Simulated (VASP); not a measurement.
# Lu3Cd (Pm-3m) in VASP: single point with PBEsol

Aim: the single point of Lu3Cd with PBEsol.

Everything below comes from runs of VASP 6.6.1. Logs are shortened: lines on timing, memory, paths and dates and some standing lists are left out, and cuts for length are marked.

## 1. The cell of the first run

It takes space group Pm-3m (No. 221, cubic). Conventional cell: a = 4.761 Å, b = 4.761 Å, c = 4.761 Å, α = 90.00°, β = 90.00°, γ = 90.00°. Within 4.4 Å of Lu (site symmetry 4/mmm) lie 8 Lu at 3.37 Å and 4 Cd at 3.37 Å. Within 4.4 Å of Cd (site symmetry m-3m) lie 12 Lu at 3.37 Å.

## 2. Single point, PBEsol

Input file INCAR:

```
SYSTEM = Lu3Cd
PREC = Accurate
ENCUT = 600
EDIFF = 1E-6
ISMEAR = 0
SIGMA = 0.1
LREAL = .FALSE.
LASPH = .TRUE.
NELM = 120
ALGO = Normal
ISIF = 2
LWAVE = .FALSE.
LCHARG = .TRUE.
GGA = PS
LELF = .TRUE.
LVHAR = .TRUE.
NBANDS = 52
GGA_COMPAT = .FALSE.
```

Input file KPOINTS:

```
regular mesh
0
G
  6 6 6
  0 0 0
```

Input file POSCAR:

```
Lu3Cd
1.0
    4.7609010000      0.0000000000      0.0000000000
    0.0000000000      4.7609010000      0.0000000000
    0.0000000000      0.0000000000      4.7609010000
Lu Cd
3 1
Direct
    0.0000000000      0.5000000000      0.5000000000
    0.5000000000      0.0000000000      0.5000000000
    0.5000000000      0.5000000000      0.0000000000
    0.0000000000      0.0000000000      0.0000000000
```

Potentials or basis: VASP PAW PBE potentials, release 64 (Lu, Cd).

On the command line:

```sh
$ cat potpaw_PBE.64/Lu/POTCAR potpaw_PBE.64/Cd/POTCAR > POTCAR
$ mpirun -np 1 vasp_std > vasp.out
```

OUTCAR:

```text
SYSTEM = Lu3Cd
   PREC = Accurate
   ENCUT = 600
   EDIFF = 1E-6
   ISMEAR = 0
   LREAL = .FALSE.
   LASPH = .TRUE.
   NELM = 120
   ISIF = 2
   GGA = PS

 ion  position               nearest neighbor table
   1  0.000  0.500  0.500-   2 3.37   3 3.37   4 3.37   3 3.37   4 3.37   2 3.37   4 3.37   4 3.37
                             2 3.37   3 3.37   3 3.37   2 3.37
   2  0.500  0.000  0.500-   1 3.37   3 3.37   4 3.37   3 3.37   4 3.37   1 3.37   3 3.37   3 3.37
                             1 3.37   4 3.37   4 3.37   1 3.37
   3  0.500  0.500  0.000-   1 3.37   2 3.37   4 3.37   1 3.37   2 3.37   2 3.37   4 3.37   2 3.37
                             1 3.37   4 3.37   1 3.37   4 3.37
   4  0.000  0.000  0.000-   1 3.37   2 3.37   3 3.37   1 3.37   2 3.37   1 3.37   3 3.37   1 3.37
                             2 3.37   3 3.37   2 3.37   3 3.37

  LATTYP: Found a simple cubic cell.
 ALAT       =     4.7609010000

  Lattice vectors:

 A1 = (   4.7609010000,   0.0000000000,   0.0000000000)
 A2 = (   0.0000000000,   4.7609010000,   0.0000000000)
 A3 = (   0.0000000000,   0.0000000000,   4.7609010000)

Analysis of symmetry for initial positions (statically):
=====================================================================
 Subroutine PRICEL returns:
 Original cell was already a primitive cell.

 Routine SETGRP: Setting up the symmetry group for a
 simple cubic supercell.

 Subroutine GETGRP returns: Found 48 space group operations
 (whereof 48 operations were pure point group operations)
 out of a pool of 48 trial point group operations.

The static configuration has the point symmetry O_h .

Analysis of symmetry for dynamics (positions and initial velocities):
=====================================================================
 Subroutine PRICEL returns:
 Original cell was already a primitive cell.

 Routine SETGRP: Setting up the symmetry group for a
 simple cubic supercell.

 Subroutine GETGRP returns: Found 48 space group operations
 (whereof 48 operations were pure point group operations)
 out of a pool of 48 trial point group operations.

The dynamic configuration has the point symmetry O_h .

 Subroutine INISYM returns: Found 48 space group operations
 (whereof 48 operations are pure point group operations),
 and found     1 'primitive' translations

----------------------------------------------------------------------------------------

                                     Primitive cell

  volume of cell :     107.9114

  direct lattice vectors                    reciprocal lattice vectors
     4.760901000  0.000000000  0.000000000     0.210044275  0.000000000  0.000000000
[... 90 lines left out ...]
   NFREE  =      0    steps in history (QN), initial steepest desc. (CG)
   ISIF   =      2    stress and relaxation
   ISYM   =      2    0-nonsym 1-usesym 2-fastsym
   POTIM  = 0.5000    time-step for ionic-motion
   TEBEG  =    0.0;   TEEND  =   0.0 temperature during run
   PSTRESS=    0.0 pullay stress
   NELECT =      87.0000    total number of electrons
   NUPDOWN=      -1.0000    fix difference up-down
   EMIN   =  10.00;   EMAX   =-10.00  energy-range for DOS
   EFERMI =   0.00;   METHOD = LEGACY
   ISMEAR =     0;   SIGMA  =   0.10  broadening in eV -4-tet -1-fermi 0-gaus
   EFERMI_NEDOS =   21; number of points for ismear=-14 and -15
   IALGO  =     38    algorithm
   IMIX   =      4    mixing-type and parameters
     AMIX     =   0.40;   BMIX     =  1.00
     AMIX_MAG =   1.60;   BMIX_MAG =  1.00
  volume/ion in A,a.u.               =      26.98       182.06
  Fermi-wavevector in a.u.,A,eV,Ry     =   1.523674  2.879327 31.587053  2.321583
  Thomas-Fermi vector in A             =   2.632085
   LORBIT       =      0    0 simple, 1 ext, 2 COOP (PROOUT), +10 PAW based schemes
   GGA     = PS    functional components
   LHFCALC =     F    Hartree Fock is set to
   AEXX    =    0.0000 exact exchange contribution
   IVDW    =     0    specifies the selected vdW correction
   LEPSILON=     F    determine dielectric tensor
   LRPA    =     F    only Hartree local field effects (RPA)
 non-spin polarized calculation
 Gauss-broadening in eV      SIGMA  =   0.10
  energy-cutoff  :      600.00
  volume of cell :      107.91
 maximum number of plane-waves:      3695
 NGX is ok and might be reduce to    40
   NGX = 19   NGY = 19   NGZ = 19

 number of electron      86.9999977 magnetization

 Free energy of the ion-electron system (eV)
  ---------------------------------------------------
  ext. energy  EPLUGINS =         0.00000000
  ---------------------------------------------------
  free energy    TOTEN  =       -16.34432021 eV

  energy without entropy =      -16.32386000  energy(sigma->0) =      -16.33409011

 E-fermi :   2.1956     XC(G=0): -10.9113

 val. band max:        2.1621563163   @ k =   0.3333   0.3333   0.3333
 cond. band min:       2.2277240455   @ k =   0.3333   0.3333   0.0000
 fundamental gap:      0.0655677292
 Fermi energy:         2.1955816067

 k-point     1 :       0.0000    0.0000    0.0000
  band No.  band energies     occupation
      1     -54.2225      2.00000
      2     -54.1810      2.00000
      3     -54.1810      2.00000
      4     -25.0768      2.00000
      5     -25.0768      2.00000
      6     -25.0768      2.00000
[... 1089 lines left out ...]
     51       5.4345      0.00000
     52       5.4345      0.00000

------------------------ aborting loop because EDIFF is reached ----------------------------------------

  FORCE on cell =-STRESS in cart. coord.  units (eV):
  Direction    XX          YY          ZZ          XY          YZ          ZX
  --------------------------------------------------------------------------------------
  -------------------------------------------------------------------------------------
  Total       -2.2283050     -2.2283050     -2.2283050     -0.0000000      0.0000000     -0.0000000
  in kB      -33.0839814    -33.0839814    -33.0839814     -0.0000000      0.0000000     -0.0000000
  external PRESSURE =     -33.0839814 kB  Pullay stress =       0.0000000 kB

 VOLUME and BASIS-vectors are now :
 -----------------------------------------------------------------------------
  energy-cutoff  :      600.00
  volume of cell :      107.91
      direct lattice vectors                 reciprocal lattice vectors
     4.760901000  0.000000000  0.000000000     0.210044275  0.000000000  0.000000000
     0.000000000  4.760901000  0.000000000     0.000000000  0.210044275  0.000000000
     0.000000000  0.000000000  4.760901000     0.000000000  0.000000000  0.210044275

 POSITION                                       TOTAL-FORCE (eV/Angst)
 -----------------------------------------------------------------------------------
      0.00000      2.38045      2.38045         0.000000      0.000000      0.000000
      2.38045      0.00000      2.38045         0.000000      0.000000      0.000000
      2.38045      2.38045      0.00000         0.000000      0.000000      0.000000
      0.00000      0.00000      0.00000         0.000000      0.000000      0.000000
 -----------------------------------------------------------------------------------
    total drift:                               -0.000000     -0.000000     -0.000000

  FREE ENERGIE OF THE ION-ELECTRON SYSTEM (eV)
  ---------------------------------------------------
  free  energy   TOTEN  =       -16.3443202120 eV

  energy  without entropy=      -16.3238599997  energy(sigma->0) =      -16.33409011
```

OSZICAR:

```text
N       E                     dE             d eps       ncg     rms          rms(c)
DAV:   1     0.930409708445E+03    0.93041E+03   -0.33441E+04  3004   0.602E+03
DAV:   2     0.130005293457E+03   -0.80040E+03   -0.76194E+03  2816   0.102E+03
DAV:   3     0.169313343089E+01   -0.12831E+03   -0.12540E+03  2260   0.247E+02
DAV:   4    -0.158465379563E+02   -0.17540E+02   -0.17313E+02  3236   0.692E+01
DAV:   5    -0.168540211395E+02   -0.10075E+01   -0.10032E+01  3296   0.142E+01    0.723E+00
DAV:   6    -0.164121416376E+02    0.44188E+00   -0.20842E+00  3060   0.115E+01    0.351E+00
DAV:   7    -0.163564476118E+02    0.55694E-01   -0.21392E-01  3016   0.246E+00    0.141E+00
DAV:   8    -0.163437705871E+02    0.12677E-01   -0.47817E-02  3240   0.131E+00    0.205E-01
DAV:   9    -0.163441668119E+02   -0.39622E-03   -0.24753E-03  2940   0.289E-01    0.138E-01
DAV:  10    -0.163443186627E+02   -0.15185E-03   -0.69843E-04  3252   0.160E-01    0.240E-02
DAV:  11    -0.163443205759E+02   -0.19132E-05   -0.56093E-05  2988   0.442E-02    0.562E-03
DAV:  12    -0.163443202120E+02    0.36391E-06   -0.40531E-06  2388   0.118E-02
   1 F= -.16344320E+02 E0= -.16334090E+02  d E =-.204602E-01
```

Run time: 3.2 min. Hardware: 1 thread of AMD EPYC 7R43 (Zen 3), shared host; peak memory 0.26 GiB.

What came out:

```yaml
Free_energy: -16.3443 eV
Pressure: -3.3 GPa
Band_gap_on_the_k_mesh: zero (an odd number of electrons rules out a gap without spin polarisation)
```

Levels at points of the mesh, in eV from the Fermi level:
```tsv
k point	band 40	band 41	band 42	band 43	band 44	band 45	band 46	band 47
(0.00, 0.00, 0.00)	-2.77	-0.67	-0.67	-0.14	-0.14	-0.14	1.30	1.30
(0.50, 0.00, 0.00)	-4.38	-1.24	-0.33	-0.33	0.19	0.90	1.29	1.29
(0.50, 0.50, 0.00)	-2.80	-2.80	-1.83	-0.40	0.32	0.61	0.61	1.67
(0.50, 0.50, 0.50)	-1.90	-1.90	-1.90	-0.33	-0.33	-0.33	0.45	1.95
```

Caveat: the cell stands under tension; the PAW data sets were made with another functional, which shifts forces and pressure a little; spin-orbit coupling is left out, which moves the levels of the heavy elements.

The gap in the log of VASP goes by the Fermi energy; the results here count the filled bands.